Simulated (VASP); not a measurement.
# Li3Pt (I4/mmm) in VASP: single point with PBEsol

Aim: the single point of Li3Pt with PBEsol.

All numbers are computed with VASP 6.6.1; they aren't measurements. Logs are shortened: lines on timing, memory, paths and dates and some standing lists are left out, and cuts for length are marked.

**1. The structure**

It takes space group I4/mmm (No. 139, tetragonal). Conventional cell: a = 3.929 Å, b = 3.929 Å, c = 7.281 Å, α = 90.00°, β = 90.00°, γ = 90.00°. Li (site symmetry -4m2) has 8 Li at 2.68 to 2.78 Å and 4 Pt at 2.68 Å as nearest neighbours. Li (site symmetry 4/mmm) is surrounded by 8 Li at 2.68 Å and 4 Pt at 2.78 Å. Around Pt (site symmetry 4/mmm) lie 12 Li at 2.68 to 2.78 Å.

The cell comes from a database or a generator and needn't be the stable form of this composition.

**2. Single point, PBEsol**

File INCAR:

```
ALGO = Normal
EDIFF = 1E-7
ENCUT = 520
GGA = PS
ISIF = 2
ISMEAR = -1
LASPH = T
LCHARG = F
LREAL = F
LWAVE = F
NBANDS = 18
NELM = 100
PREC = Accurate
SIGMA = 0.1
```

File KPOINTS:

```
k-points
0
Gamma
  8 8 8
```

File POSCAR:

```
Li3Pt
1.0
   -1.9642750000      1.9642750000      3.6402980000
    1.9642750000     -1.9642750000      3.6402980000
    1.9642750000      1.9642750000     -3.6402980000
Li Pt
3 1
Direct
    0.7500000000      0.2500000000      0.5000000000
    0.2500000000      0.7500000000      0.5000000000
    0.5000000000      0.5000000000      0.0000000000
    0.0000000000      0.0000000000      0.0000000000
```

Potentials or basis: VASP PAW PBE potentials, release 64 (Li_sv, Pt).

Command:

```sh
cat potpaw_PBE.64/Li_sv/POTCAR potpaw_PBE.64/Pt/POTCAR > POTCAR
mpirun -np 1 vasp_std > vasp.out
```

OUTCAR:

```text
EDIFF = 1E-7
   ENCUT = 520
   GGA = PS
   ISIF = 2
   ISMEAR = -1
   LASPH = T
   LREAL = F
   NELM = 100
   PREC = Accurate

 ion  position               nearest neighbor table
   1  0.750  0.250  0.500-   4 2.68   4 2.68   4 2.68   4 2.68
   2  0.250  0.750  0.500-   4 2.68   4 2.68   4 2.68   4 2.68
   3  0.500  0.500  0.000-   4 2.78   4 2.78   4 2.78   4 2.78
   4  0.000  0.000  0.000-   1 2.68   2 2.68   1 2.68   2 2.68   1 2.68   2 2.68   1 2.68   2 2.68
                             3 2.78   3 2.78   3 2.78   3 2.78

  LATTYP: Found a body centered tetragonal cell.
 ALAT       =     3.9285500000
 C/A-ratio  =     1.8532527268

  Lattice vectors:

 A1 = (  -1.9642750000,   1.9642750000,   3.6402980000)
 A2 = (   1.9642750000,  -1.9642750000,   3.6402980000)
 A3 = (   1.9642750000,   1.9642750000,  -3.6402980000)

Analysis of symmetry for initial positions (statically):
=====================================================================
 Subroutine PRICEL returns:
 Original cell was already a primitive cell.

 Routine SETGRP: Setting up the symmetry group for a
 body centered tetragonal supercell.

 Subroutine GETGRP returns: Found 16 space group operations
 (whereof 16 operations were pure point group operations)
 out of a pool of 16 trial point group operations.

The static configuration has the point symmetry D_4h.

Analysis of symmetry for dynamics (positions and initial velocities):
=====================================================================
 Subroutine PRICEL returns:
 Original cell was already a primitive cell.

 Routine SETGRP: Setting up the symmetry group for a
 body centered tetragonal supercell.

 Subroutine GETGRP returns: Found 16 space group operations
 (whereof 16 operations were pure point group operations)
 out of a pool of 16 trial point group operations.

The dynamic configuration has the point symmetry D_4h.

 Subroutine INISYM returns: Found 16 space group operations
 (whereof 16 operations are pure point group operations),
 and found     1 'primitive' translations

----------------------------------------------------------------------------------------

                                     Primitive cell

  volume of cell :      56.1826

  direct lattice vectors                    reciprocal lattice vectors
    -1.964275000  1.964275000  3.640298000     0.000000000  0.254546843  0.137351393
     1.964275000 -1.964275000  3.640298000     0.254546843  0.000000000  0.137351393
     1.964275000  1.964275000 -3.640298000     0.254546843  0.254546843  0.000000000

  length of vectors
     4.579139884  4.579139884  4.579139884     0.289239521  0.289239521  0.359983598

  position of ions in fractional coordinates (direct lattice)
     0.750000000  0.250000000  0.500000000
     0.250000000  0.750000000  0.500000000
     0.500000000  0.500000000  0.000000000
     0.000000000  0.000000000  0.000000000

  ion indices of the primitive-cell ions
   primitive index   ion index
                 1           1
                 2           2
                 3           3
                 4           4

----------------------------------------------------------------------------------------

 KPOINTS: k-points

Automatic generation of k-mesh.
 Grid dimensions read from file:
 generate k-points for:    8    8    8

 Generating k-lattice:

  Cartesian coordinates                     Fractional coordinates (reciprocal lattice)
     0.000000000  0.031818355  0.017168924     0.125000000 -0.000000000  0.000000000
     0.031818355  0.000000000  0.017168924    -0.000000000  0.125000000  0.000000000
     0.031818355  0.031818355  0.000000000     0.000000000  0.000000000  0.125000000

  Length of vectors
     0.036154940  0.036154940  0.044997950

  Shift w.r.t. Gamma in fractional coordinates (k-lattice)
     0.000000000  0.000000000  0.000000000

 Subroutine IBZKPT returns following result:
 ===========================================

 Found     59 irreducible k-points:

 Following reciprocal coordinates:
            Coordinates               Weight
  0.000000  0.000000  0.000000      1.000000
  0.125000  0.000000  0.000000      8.000000
  0.250000  0.000000  0.000000      8.000000
  0.375000  0.000000  0.000000      8.000000
  0.500000  0.000000  0.000000      4.000000
  0.125000  0.125000  0.000000      8.000000
[... 16 lines left out ...]
  0.250000  0.125000  0.125000     16.000000
  0.375000  0.125000  0.125000      8.000000
 [... further k-points ...]
   k-points           NKPTS =     59   k-points in BZ     NKDIM =     59   number of bands    NBANDS=     18
   number of dos      NEDOS =    301   number of ions     NIONS =      4
   total plane-waves  NPLWV =  46656
   dimension x,y,z NGX =    36 NGY =   36 NGZ =   36
   dimension x,y,z NGXF=    72 NGYF=   72 NGZF=   72
   ions per type =               3   1
   NGX,Y,Z   is equivalent  to a cutoff of  13.07, 13.07, 13.07 a.u.
   NGXF,Y,Z  is equivalent  to a cutoff of  26.14, 26.14, 26.14 a.u.
 SYSTEM =  unknown system
   PREC   = accura    normal or accurate (medium, high low for compatibility)
   ISTART =      0    job   : 0-new  1-cont  2-samecut
   ICHARG =      2    charge: 1-file 2-atom 10-const
   ISPIN  =      1    spin polarized calculation?
   LNONCOLLINEAR =      F non collinear calculations
   LSORBIT =      F    spin-orbit coupling
   LASPH  =      T    aspherical Exc in radial PAW
   ENCUT  =  520.0 eV  38.22 Ry    6.18 a.u.   8.51  8.51  8.51*2*pi/ulx,y,z
   NELM   =    100;   NELMIN=  2; NELMDL= -5     # of ELM steps
   EDIFF  = 0.1E-06   stopping-criterion for ELM
   LREAL  =      F    real-space projection
   EDIFFG = 0.1E-05   stopping-criterion for IOM
   NSW    =      0    number of steps for IOM
   IBRION =     -1    ionic relax: 0-MD 1-quasi-New 2-CG
   NFREE  =      0    steps in history (QN), initial steepest desc. (CG)
   ISIF   =      2    stress and relaxation
   ISYM   =      2    0-nonsym 1-usesym 2-fastsym
   POTIM  = 0.5000    time-step for ionic-motion
   TEBEG  =    0.0;   TEEND  =   0.0 temperature during run
   PSTRESS=    0.0 pullay stress
   NELECT =      19.0000    total number of electrons
   NUPDOWN=      -1.0000    fix difference up-down
   EMIN   =  10.00;   EMAX   =-10.00  energy-range for DOS
   EFERMI =   0.00;   METHOD = LEGACY
   ISMEAR =    -1;   SIGMA  =   0.10  broadening in eV -4-tet -1-fermi 0-gaus
   EFERMI_NEDOS =   21; number of points for ismear=-14 and -15
   IALGO  =     38    algorithm
   IMIX   =      4    mixing-type and parameters
     AMIX     =   0.40;   BMIX     =  1.00
     AMIX_MAG =   1.60;   BMIX_MAG =  1.00
  volume/ion in A,a.u.               =      14.05        94.78
  Fermi-wavevector in a.u.,A,eV,Ry     =   1.140579  2.155383 17.700110  1.300921
  Thomas-Fermi vector in A             =   2.277281
   LORBIT       =      0    0 simple, 1 ext, 2 COOP (PROOUT), +10 PAW based schemes
   GGA     = PS    functional components
   LHFCALC =     F    Hartree Fock is set to
   AEXX    =    0.0000 exact exchange contribution
   IVDW    =     0    specifies the selected vdW correction
   LEPSILON=     F    determine dielectric tensor
   LRPA    =     F    only Hartree local field effects (RPA)
 non-spin polarized calculation
  energy-cutoff  :      520.00
  volume of cell :       56.18
 maximum number of plane-waves:      1557
 NGX is ok and might be reduce to    36
   NGX = 17   NGY = 17   NGZ = 17

 number of electron      18.9999989 magnetization

 Free energy of the ion-electron system (eV)
  ---------------------------------------------------
  ext. energy  EPLUGINS =         0.00000000
  ---------------------------------------------------
  free energy    TOTEN  =       -14.27473355 eV

  energy without entropy =      -14.23536906  energy(sigma->0) =      -14.25505130

 E-fermi :   3.7649     XC(G=0):  -9.5821

 val. band max:        3.7199780486   @ k =  -0.3750   0.3750   0.1250
 cond. band min:       3.7688390547   @ k =  -0.3750   0.3750   0.2500
 fundamental gap:      0.0488610061
 Fermi energy:         3.7649274565

 k-point     1 :       0.0000    0.0000    0.0000
  band No.  band energies     occupation
      1     -41.2270      2.00000
      2     -40.9665      2.00000
      3     -40.9319      2.00000
      4      -1.7102      2.00000
      5       0.9564      2.00000
      6       1.2986      2.00000
[... 10 lines left out ...]
     17      12.8394      0.00000
     18      14.5212      0.00000

 k-point     2 :       0.1250    0.0000    0.0000
  band No.  band energies     occupation
      1     -41.2261      2.00000
      2     -40.9655      2.00000
      3     -40.9333      2.00000
      4      -1.5560      2.00000
      5       1.0045      2.00000
      6       1.2393      2.00000
[... 10 lines left out ...]
     17      13.5145      0.00000
     18      13.8064      0.00000

 k-point     3 :       0.2500    0.0000    0.0000
  band No.  band energies     occupation
      1     -41.2242      2.00000
      2     -40.9624      2.00000
      3     -40.9375      2.00000
      4      -1.1293      2.00000
      5       1.0250      2.00000
      6       1.1642      2.00000
[... 10 lines left out ...]
     17      13.6498      0.00000
     18      14.3608      0.00000

 k-point     4 :       0.3750    0.0000    0.0000
  band No.  band energies     occupation
      1     -41.2224      2.00000
      2     -40.9575      2.00000
      3     -40.9438      2.00000
      4      -0.5944      2.00000
      5       0.8808      2.00000
      6       1.3985      2.00000
[... 10 lines left out ...]
     17      14.0492      0.00000
     18      15.3030      0.00000

 k-point     5 :       0.5000    0.0000    0.0000
  band No.  band energies     occupation
      1     -41.2216      2.00000
      2     -40.9518      2.00000
      3     -40.9499      2.00000
      4      -0.3348      2.00000
      5       0.8224      2.00000
      6       1.3466      2.00000
[... 10 lines left out ...]
     17      15.1327      0.00000
     18      16.1129      0.00000

 k-point     6 :       0.1250    0.1250    0.0000
  band No.  band energies     occupation
      1     -41.2250      2.00000
      2     -40.9648      2.00000
      3     -40.9347      2.00000
      4      -1.3358      2.00000
      5       1.0719      2.00000
      6       1.2251      2.00000
[... 10 lines left out ...]
     17      13.5246      0.00000
     18      14.6300      0.00000

 k-point     7 :       0.2500    0.1250    0.0000
  band No.  band energies     occupation
      1     -41.2232      2.00000
      2     -40.9620      2.00000
      3     -40.9387      2.00000
      4      -0.8505      2.00000
      5       1.0599      2.00000
      6       1.2346      2.00000
[... 10 lines left out ...]
     17      14.1880      0.00000
     18      16.0171      0.00000

 k-point     8 :       0.3750    0.1250    0.0000
  band No.  band energies     occupation
      1     -41.2216      2.00000
      2     -40.9573      2.00000
      3     -40.9443      2.00000
      4      -0.3138      2.00000
      5       0.9351      2.00000
      6       1.3049      2.00000
[... 10 lines left out ...]
     17      14.7683      0.00000
     18      16.4902      0.00000
[... 229 lines left out ...]
     17      15.3834      0.00000
     18      17.5309      0.00000

 k-point    20 :      -0.3750    0.3750    0.0000
  band No.  band energies     occupation
      1     -41.2209      2.00000
      2     -40.9537      2.00000
      3     -40.9481      2.00000
      4       0.0751      2.00000
      5       1.1765      2.00000
      6       1.4261      2.00000
[... 10 lines left out ...]
     17      15.8622      0.00000
     18      16.6743      0.00000

 k-point    21 :       0.5000    0.5000    0.0000
  band No.  band energies     occupation
      1     -41.2201      2.00000
      2     -40.9515      2.00000
      3     -40.9509      2.00000
      4       0.3029      2.00000
      5       1.1558      2.00000
      6       1.5613      2.00000
[... 10 lines left out ...]
     17      15.1470      0.00000
     18      17.1765      0.00000

 k-point    22 :       0.1250    0.1250    0.1250
  band No.  band energies     occupation
      1     -41.2228      2.00000
      2     -40.9593      2.00000
      3     -40.9415      2.00000
      4      -0.6409      2.00000
      5       1.2020      2.00000
      6       1.2744      2.00000
[... 10 lines left out ...]
     17      14.8572      0.00000
     18      15.8272      0.00000

 k-point    23 :       0.2500    0.1250    0.1250
  band No.  band energies     occupation
      1     -41.2214      2.00000
      2     -40.9557      2.00000
      3     -40.9459      2.00000
      4      -0.0625      2.00000
      5       1.0934      2.00000
      6       1.2516      2.00000
[... 10 lines left out ...]
     17      15.1787      0.00000
     18      16.5792      0.00000

 k-point    24 :       0.3750    0.1250    0.1250
  band No.  band energies     occupation
      1     -41.2208      2.00000
      2     -40.9515      2.00000
      3     -40.9506      2.00000
      4       0.2372      2.00000
      5       1.0356      2.00000
      6       1.2148      2.00000
[... 10 lines left out ...]
     17      15.3630      0.00000
     18      17.0556      0.00000

 [... further k-points ...]

------------------------ aborting loop because EDIFF is reached ----------------------------------------

  FORCE on cell =-STRESS in cart. coord.  units (eV):
  Direction    XX          YY          ZZ          XY          YZ          ZX
  --------------------------------------------------------------------------------------
  -------------------------------------------------------------------------------------
  Total       -0.5189500     -0.5189500     -0.7877077      0.0000000      0.0000000      0.0000000
  in kB      -14.7990754    -14.7990754    -22.4633327      0.0000000      0.0000000      0.0000000
  external PRESSURE =     -17.3538279 kB  Pullay stress =       0.0000000 kB

 VOLUME and BASIS-vectors are now :
 -----------------------------------------------------------------------------
  energy-cutoff  :      520.00
  volume of cell :       56.18
      direct lattice vectors                 reciprocal lattice vectors
    -1.964275000  1.964275000  3.640298000     0.000000000  0.254546843  0.137351393
     1.964275000 -1.964275000  3.640298000     0.254546843  0.000000000  0.137351393
     1.964275000  1.964275000 -3.640298000     0.254546843  0.254546843  0.000000000

 POSITION                                       TOTAL-FORCE (eV/Angst)
 -----------------------------------------------------------------------------------
     -0.00000      1.96428      1.82015         0.000000     -0.000000      0.000000
      1.96428     -0.00000      1.82015        -0.000000      0.000000     -0.000000
      0.00000      0.00000      3.64030         0.000000      0.000000      0.000000
      0.00000      0.00000      0.00000         0.000000      0.000000      0.000000
 -----------------------------------------------------------------------------------
    total drift:                                0.000000      0.000000      0.000000

  FREE ENERGIE OF THE ION-ELECTRON SYSTEM (eV)
  ---------------------------------------------------
  free  energy   TOTEN  =       -14.2747335456 eV

  energy  without entropy=      -14.2353690631  energy(sigma->0) =      -14.25505130
```

Wall time 56 s (1 thread of Intel Xeon Platinum 8259CL at 2.50GHz (Skylake/Cascade Lake), shared host); peak memory 0.23 GiB.

Results:

```yaml
Free_energy: -14.2747 eV
Band_gap_on_the_k_mesh: none (metal or under the smearing width)
```

Levels at points of the mesh, in eV from the Fermi level:
```csv
k point,band 6,band 7,band 8,band 9,band 10,band 11,band 12,band 13
"(0.00, 0.00, 0.00)",-2.47,-2.47,-2.33,-1.80,3.25,5.04,5.04,5.88
"(0.50, 0.00, 0.00)",-2.42,-1.99,-1.97,-1.50,-1.31,2.60,4.38,5.34
"(0.50, 0.50, 0.00)",-2.20,-2.08,-1.40,-0.88,-0.25,0.21,0.31,5.05
"(0.50, 0.50, 0.50)",-1.87,-1.87,-1.85,-1.73,-1.68,1.90,1.90,6.76
```

Caveat: the cutoff is under 1.25 times the usual one of these potentials, so pressure, stress and relaxed cells hold a basis-set (Pulay) error; the PAW data sets were made with another functional, which shifts forces and pressure a little. Spin-orbit coupling is left out, which matters for the levels of Pt.
